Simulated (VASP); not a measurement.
# SrC2 (R-3m) in VASP: single point with PBEsol

Aim: the single point of SrC2 with PBEsol.

All numbers are computed with VASP 6.6.1; they aren't measurements. Logs are shortened: lines on timing, memory, paths and dates and some standing lists are left out, and cuts for length are marked.

### Step 1. The cell of the first run

Symmetry: R-3m, No. 166, trigonal system. Conventional cell: a = 5.035 Å, b = 5.035 Å, c = 6.920 Å, α = 90.00°, β = 90.00°, γ = 120.00°. Within 3.8 Å of Sr (site symmetry -3m) lie 14 C at 2.83 to 3.41 Å and 6 Sr at 3.71 Å. Within 1.7 Å of C (site symmetry 3m) lie 1 C at 1.27 Å.

### Step 2. Single point, PBEsol

INCAR reads:

```
ALGO     = Normal         # electronic algorithm
EDIFF    = 1E-6           # SCF threshold, eV
ENCUT    = 910            # plane-wave cutoff, eV
GGA      = PS             # functional
GGA_COMPAT= F            
ISIF     = 2              # what is computed and relaxed
ISMEAR   = 0              # smearing method
LASPH    = T              # aspherical terms in the spheres
LCHARG   = F              # write CHGCAR
LREAL    = F              # projectors in reciprocal space
LWAVE    = F              # write WAVECAR
NBANDS   = 16             # bands
NELM     = 120            # most SCF steps
PREC     = Accurate       # precision mode
SIGMA    = 0.01           # smearing width, eV
```

KPOINTS reads:

```
k-points
0
Gamma
  6 6 6
```

POSCAR reads:

```
SrC2
1.0
    2.5173260000      1.4533790000      2.3066620000
   -2.5173260000      1.4533790000      2.3066620000
    0.0000000000     -2.9067570000      2.3066620000
Sr C
1 2
Direct
    0.0000000000      0.0000000000      0.0000000000
    0.5915580000      0.5915580000      0.5915580000
    0.4084420000      0.4084420000      0.4084420000
```

Potentials or basis: VASP PAW PBE potentials, release 64 (Sr_sv, C_h).

Run with:

```console
$ cat potpaw_PBE.64/Sr_sv/POTCAR potpaw_PBE.64/C_h/POTCAR > POTCAR
$ mpirun -np 1 vasp_std > vasp.out
```

OUTCAR:

```text
EDIFF = 1E-6
   ENCUT = 910
   GGA = PS
   ISIF = 2
   ISMEAR = 0
   LASPH = T
   LREAL = F
   NELM = 120
   PREC = Accurate

 ion  position               nearest neighbor table
   1  0.000  0.000  0.000-   2 2.83   3 2.83   2 2.95   3 2.95   2 2.95   2 2.95   3 2.95   3 2.95

   2  0.592  0.592  0.592-   3 1.27   1 2.83   1 2.95   1 2.95   1 2.95
   3  0.408  0.408  0.408-   2 1.27   1 2.83   1 2.95   1 2.95   1 2.95

  LATTYP: Found a trigonal (rhomboedric) cell.
 ALAT       =     3.7107856702
 COS(alpha) =     0.0795987987

  Lattice vectors:

 A1 = (   2.5173260000,   1.4533790000,   2.3066620000)
 A2 = (  -2.5173260000,   1.4533790000,   2.3066620000)
 A3 = (   0.0000000000,  -2.9067570000,   2.3066620000)

Analysis of symmetry for initial positions (statically):
=====================================================================
 Subroutine PRICEL returns:
 Original cell was already a primitive cell.

 Routine SETGRP: Setting up the symmetry group for a
 trigonal (rhombohedral) supercell.

 Subroutine GETGRP returns: Found 12 space group operations
 (whereof 12 operations were pure point group operations)
 out of a pool of 12 trial point group operations.

The static configuration has the point symmetry D_3d.

Analysis of symmetry for dynamics (positions and initial velocities):
=====================================================================
 Subroutine PRICEL returns:
 Original cell was already a primitive cell.

 Routine SETGRP: Setting up the symmetry group for a
 trigonal (rhombohedral) supercell.

 Subroutine GETGRP returns: Found 12 space group operations
 (whereof 12 operations were pure point group operations)
 out of a pool of 12 trial point group operations.

The dynamic configuration has the point symmetry D_3d.

 Subroutine INISYM returns: Found 12 space group operations
 (whereof 12 operations are pure point group operations),
 and found     1 'primitive' translations

----------------------------------------------------------------------------------------

                                     Primitive cell

  volume of cell :      50.6353

  direct lattice vectors                    reciprocal lattice vectors
     2.517326000  1.453379000  2.306662000     0.198623460  0.114675322  0.144508946
    -2.517326000  1.453379000  2.306662000    -0.198623460  0.114675322  0.144508946
     0.000000000 -2.906757000  2.306662000     0.000000000 -0.229350644  0.144508996

  length of vectors
     3.710785670  3.710785670  3.710785070     0.271080327  0.271080327  0.271080372

  position of ions in fractional coordinates (direct lattice)
     0.000000000  0.000000000  0.000000000
     0.591558000  0.591558000  0.591558000
     0.408442000  0.408442000  0.408442000

  ion indices of the primitive-cell ions
   primitive index   ion index
                 1           1
                 2           2
                 3           3

----------------------------------------------------------------------------------------

 KPOINTS: k-points

Automatic generation of k-mesh.
 Grid dimensions read from file:
 generate k-points for:    6    6    6

 Generating k-lattice:

  Cartesian coordinates                     Fractional coordinates (reciprocal lattice)
     0.033103910  0.019112554  0.024084824     0.166666667  0.000000000  0.000000000
    -0.033103910  0.019112554  0.024084824     0.000000000  0.166666667  0.000000000
     0.000000000 -0.038225107  0.024084833     0.000000000  0.000000000  0.166666667

  Length of vectors
     0.045180055  0.045180055  0.045180062

  Shift w.r.t. Gamma in fractional coordinates (k-lattice)
     0.000000000  0.000000000  0.000000000

 Subroutine IBZKPT returns following result:
 ===========================================

 Found     32 irreducible k-points:

 Following reciprocal coordinates:
            Coordinates               Weight
  0.000000  0.000000  0.000000      1.000000
  0.166667  0.000000  0.000000      6.000000
  0.333333  0.000000  0.000000      6.000000
  0.500000  0.000000 -0.000000      3.000000
  0.166667  0.166667  0.000000      6.000000
  0.333333  0.166667 -0.000000     12.000000
[... 16 lines left out ...]
  0.500000  0.500000  0.166667      6.000000
 -0.333333  0.500000  0.166667     12.000000
 [... further k-points ...]
   k-points           NKPTS =     32   k-points in BZ     NKDIM =     32   number of bands    NBANDS=     16
   number of dos      NEDOS =    301   number of ions     NIONS =      3
   total plane-waves  NPLWV =  64000
   dimension x,y,z NGX =    40 NGY =   40 NGZ =   40
   dimension x,y,z NGXF=    80 NGYF=   80 NGZF=   80
   ions per type =               1   2
   NGX,Y,Z   is equivalent  to a cutoff of  17.92, 17.92, 17.92 a.u.
   NGXF,Y,Z  is equivalent  to a cutoff of  35.84, 35.84, 35.84 a.u.
 SYSTEM =  unknown system
   PREC   = accura    normal or accurate (medium, high low for compatibility)
   ISTART =      0    job   : 0-new  1-cont  2-samecut
   ICHARG =      2    charge: 1-file 2-atom 10-const
   ISPIN  =      1    spin polarized calculation?
   LNONCOLLINEAR =      F non collinear calculations
   LSORBIT =      F    spin-orbit coupling
   LASPH  =      T    aspherical Exc in radial PAW
   ENCUT  =  910.0 eV  66.88 Ry    8.18 a.u.   9.13  9.13  9.13*2*pi/ulx,y,z
   NELM   =    120;   NELMIN=  2; NELMDL= -5     # of ELM steps
   EDIFF  = 0.1E-05   stopping-criterion for ELM
   LREAL  =      F    real-space projection
   EDIFFG = 0.1E-04   stopping-criterion for IOM
   NSW    =      0    number of steps for IOM
   IBRION =     -1    ionic relax: 0-MD 1-quasi-New 2-CG
   NFREE  =      0    steps in history (QN), initial steepest desc. (CG)
   ISIF   =      2    stress and relaxation
   ISYM   =      2    0-nonsym 1-usesym 2-fastsym
   POTIM  = 0.5000    time-step for ionic-motion
   TEBEG  =    0.0;   TEEND  =   0.0 temperature during run
   PSTRESS=    0.0 pullay stress
   NELECT =      18.0000    total number of electrons
   NUPDOWN=      -1.0000    fix difference up-down
   EMIN   =  10.00;   EMAX   =-10.00  energy-range for DOS
   EFERMI =   0.00;   METHOD = LEGACY
   ISMEAR =     0;   SIGMA  =   0.01  broadening in eV -4-tet -1-fermi 0-gaus
   EFERMI_NEDOS =   21; number of points for ismear=-14 and -15
   IALGO  =     38    algorithm
   IMIX   =      4    mixing-type and parameters
     AMIX     =   0.40;   BMIX     =  1.00
     AMIX_MAG =   1.60;   BMIX_MAG =  1.00
  volume/ion in A,a.u.               =      16.88       113.90
  Fermi-wavevector in a.u.,A,eV,Ry     =   1.159706  2.191526 18.298716  1.344918
  Thomas-Fermi vector in A             =   2.296296
   LORBIT       =      0    0 simple, 1 ext, 2 COOP (PROOUT), +10 PAW based schemes
   GGA     = PS    functional components
   LHFCALC =     F    Hartree Fock is set to
   AEXX    =    0.0000 exact exchange contribution
   IVDW    =     0    specifies the selected vdW correction
   LEPSILON=     F    determine dielectric tensor
   LRPA    =     F    only Hartree local field effects (RPA)
 non-spin polarized calculation
 Gauss-broadening in eV      SIGMA  =   0.01
  energy-cutoff  :      910.00
  volume of cell :       50.64
 maximum number of plane-waves:      3198
 NGX is ok and might be reduce to    40
   NGX = 19   NGY = 19   NGZ = 19

 number of electron      18.0000000 magnetization

 Free energy of the ion-electron system (eV)
  ---------------------------------------------------
  ext. energy  EPLUGINS =         0.00000000
  ---------------------------------------------------
  free energy    TOTEN  =       -20.51378308 eV

  energy without entropy =      -20.51378308  energy(sigma->0) =      -20.51378308

 E-fermi :   2.1896     XC(G=0):  -9.8393

 val. band max:        2.1086178304   @ k =  -0.3333   0.5000   0.3333
 cond. band min:       3.7779005968   @ k =   0.0000   0.0000   0.0000
 fundamental gap:      1.6692827665
 Fermi energy:         2.1896370658

 k-point     1 :       0.0000    0.0000    0.0000
  band No.  band energies     occupation
      1     -31.7958      2.00000
      2     -13.6936      2.00000
      3     -13.6936      2.00000
      4     -13.5952      2.00000
      5     -10.6450      2.00000
      6      -0.3923      2.00000
[... 8 lines left out ...]
     15      10.6380      0.00000
     16      11.5830      0.00000

 k-point     2 :       0.1667    0.0000    0.0000
  band No.  band energies     occupation
      1     -31.7878      2.00000
      2     -13.8302      2.00000
      3     -13.6822      2.00000
      4     -13.6051      2.00000
      5     -10.4979      2.00000
      6      -1.1784      2.00000
[... 8 lines left out ...]
     15      10.3305      0.00000
     16      10.8879      0.00000

 k-point     3 :       0.3333    0.0000    0.0000
  band No.  band energies     occupation
      1     -31.7719      2.00000
      2     -14.1098      2.00000
      3     -13.6592      2.00000
      4     -13.5867      2.00000
      5     -10.2200      2.00000
      6      -2.0794      2.00000
[... 8 lines left out ...]
     15       9.9361      0.00000
     16      10.3664      0.00000

 k-point     4 :       0.5000    0.0000   -0.0000
  band No.  band energies     occupation
      1     -31.7639      2.00000
      2     -14.2398      2.00000
      3     -13.6477      2.00000
      4     -13.5754      2.00000
      5     -10.0847      2.00000
      6      -2.4556      2.00000
[... 8 lines left out ...]
     15       9.6950      0.00000
     16      10.1831      0.00000
[... 324 lines left out ...]
 k-point    22 :      -0.1667    0.3333    0.1667
  band No.  band energies     occupation
      1     -31.7566      2.00000
      2     -14.0365      2.00000
      3     -13.7804      2.00000
      4     -13.6882      2.00000
      5     -10.1877      2.00000
      6      -1.8498      2.00000
[... 8 lines left out ...]
     15       9.7913      0.00000
     16      10.3542      0.00000

 k-point    23 :       0.5000    0.5000    0.1667
  band No.  band energies     occupation
      1     -31.7268      2.00000
      2     -14.0368      2.00000
      3     -14.0158      2.00000
      4     -13.6707      2.00000
      5     -10.1504      2.00000
      6      -2.0686      2.00000
[... 8 lines left out ...]
     15      11.4148      0.00000
     16      11.4499      0.00000

 k-point    24 :      -0.3333    0.5000    0.1667
  band No.  band energies     occupation
      1     -31.7340      2.00000
      2     -14.0630      2.00000
      3     -13.9333      2.00000
      4     -13.6854      2.00000
      5     -10.1505      2.00000
      6      -2.0546      2.00000
[... 8 lines left out ...]
     15      10.3830      0.00000
     16      11.1363      0.00000

 [... further k-points ...]

------------------------ aborting loop because EDIFF is reached ----------------------------------------

  FORCE on cell =-STRESS in cart. coord.  units (eV):
  Direction    XX          YY          ZZ          XY          YZ          ZX
  --------------------------------------------------------------------------------------
  -------------------------------------------------------------------------------------
  Total       -0.9058083     -0.9058081     -0.7867157     -0.0000000     -0.0000001     -0.0000000
  in kB      -28.6611367    -28.6611297    -24.8928685     -0.0000000     -0.0000036     -0.0000000
  external PRESSURE =     -27.4050450 kB  Pullay stress =       0.0000000 kB

 VOLUME and BASIS-vectors are now :
 -----------------------------------------------------------------------------
  energy-cutoff  :      910.00
  volume of cell :       50.64
      direct lattice vectors                 reciprocal lattice vectors
     2.517326000  1.453379000  2.306662000     0.198623460  0.114675322  0.144508946
    -2.517326000  1.453379000  2.306662000    -0.198623460  0.114675322  0.144508946
     0.000000000 -2.906757000  2.306662000     0.000000000 -0.229350644  0.144508996

 POSITION                                       TOTAL-FORCE (eV/Angst)
 -----------------------------------------------------------------------------------
      0.00000      0.00000      0.00000         0.000000     -0.000000     -0.000000
      0.00000      0.00000      4.09357        -0.000000     -0.000000     -0.031747
      0.00000      0.00000      2.82641        -0.000000      0.000000      0.031747
 -----------------------------------------------------------------------------------
    total drift:                               -0.000000      0.000000      0.000000

  FREE ENERGIE OF THE ION-ELECTRON SYSTEM (eV)
  ---------------------------------------------------
  free  energy   TOTEN  =       -20.5137830760 eV

  energy  without entropy=      -20.5137830760  energy(sigma->0) =      -20.51378308
```

Run time: 36 s. Hardware: 1 thread of Intel Xeon 6975P-C (Granite Rapids), shared host; peak memory 0.26 GiB.

Results:

* Free energy: -20.5138 eV
* Pressure: -2.7 GPa
* Largest force: 0.032 eV/Å
* Band gap on the k mesh: 1.67 eV (least direct gap 2.47 eV)

Forces on the atoms (eV/Å):
```
Sr   0.000  0.000  0.000
C    0.000  0.000 -0.032
C    0.000  0.000  0.032
```

Levels at points of the mesh, in eV from the valence-band top:
```csv
k point,band 6,band 7,band 8,band 9,band 10,band 11,band 12,band 13
"(0.00, 0.00, 0.00)",-2.50,-2.41,-0.80,-0.80,1.67,1.67,6.15,6.15
"(0.50, 0.00, 0.00)",-4.56,-1.79,-1.04,-1.02,3.67,3.94,5.89,6.40
"(0.50, 0.50, 0.00)",-3.92,-2.47,-1.51,-0.77,2.20,4.66,5.45,6.40
"(0.50, 0.50, 0.50)",-4.91,-3.05,-3.05,-0.05,5.58,5.58,7.76,7.76
```

Caveat: the cutoff is under 1.25 times the usual one of these potentials, so pressure, stress and relaxed cells hold a basis-set (Pulay) error; the PAW data sets were made with another functional, which shifts forces and pressure a little.
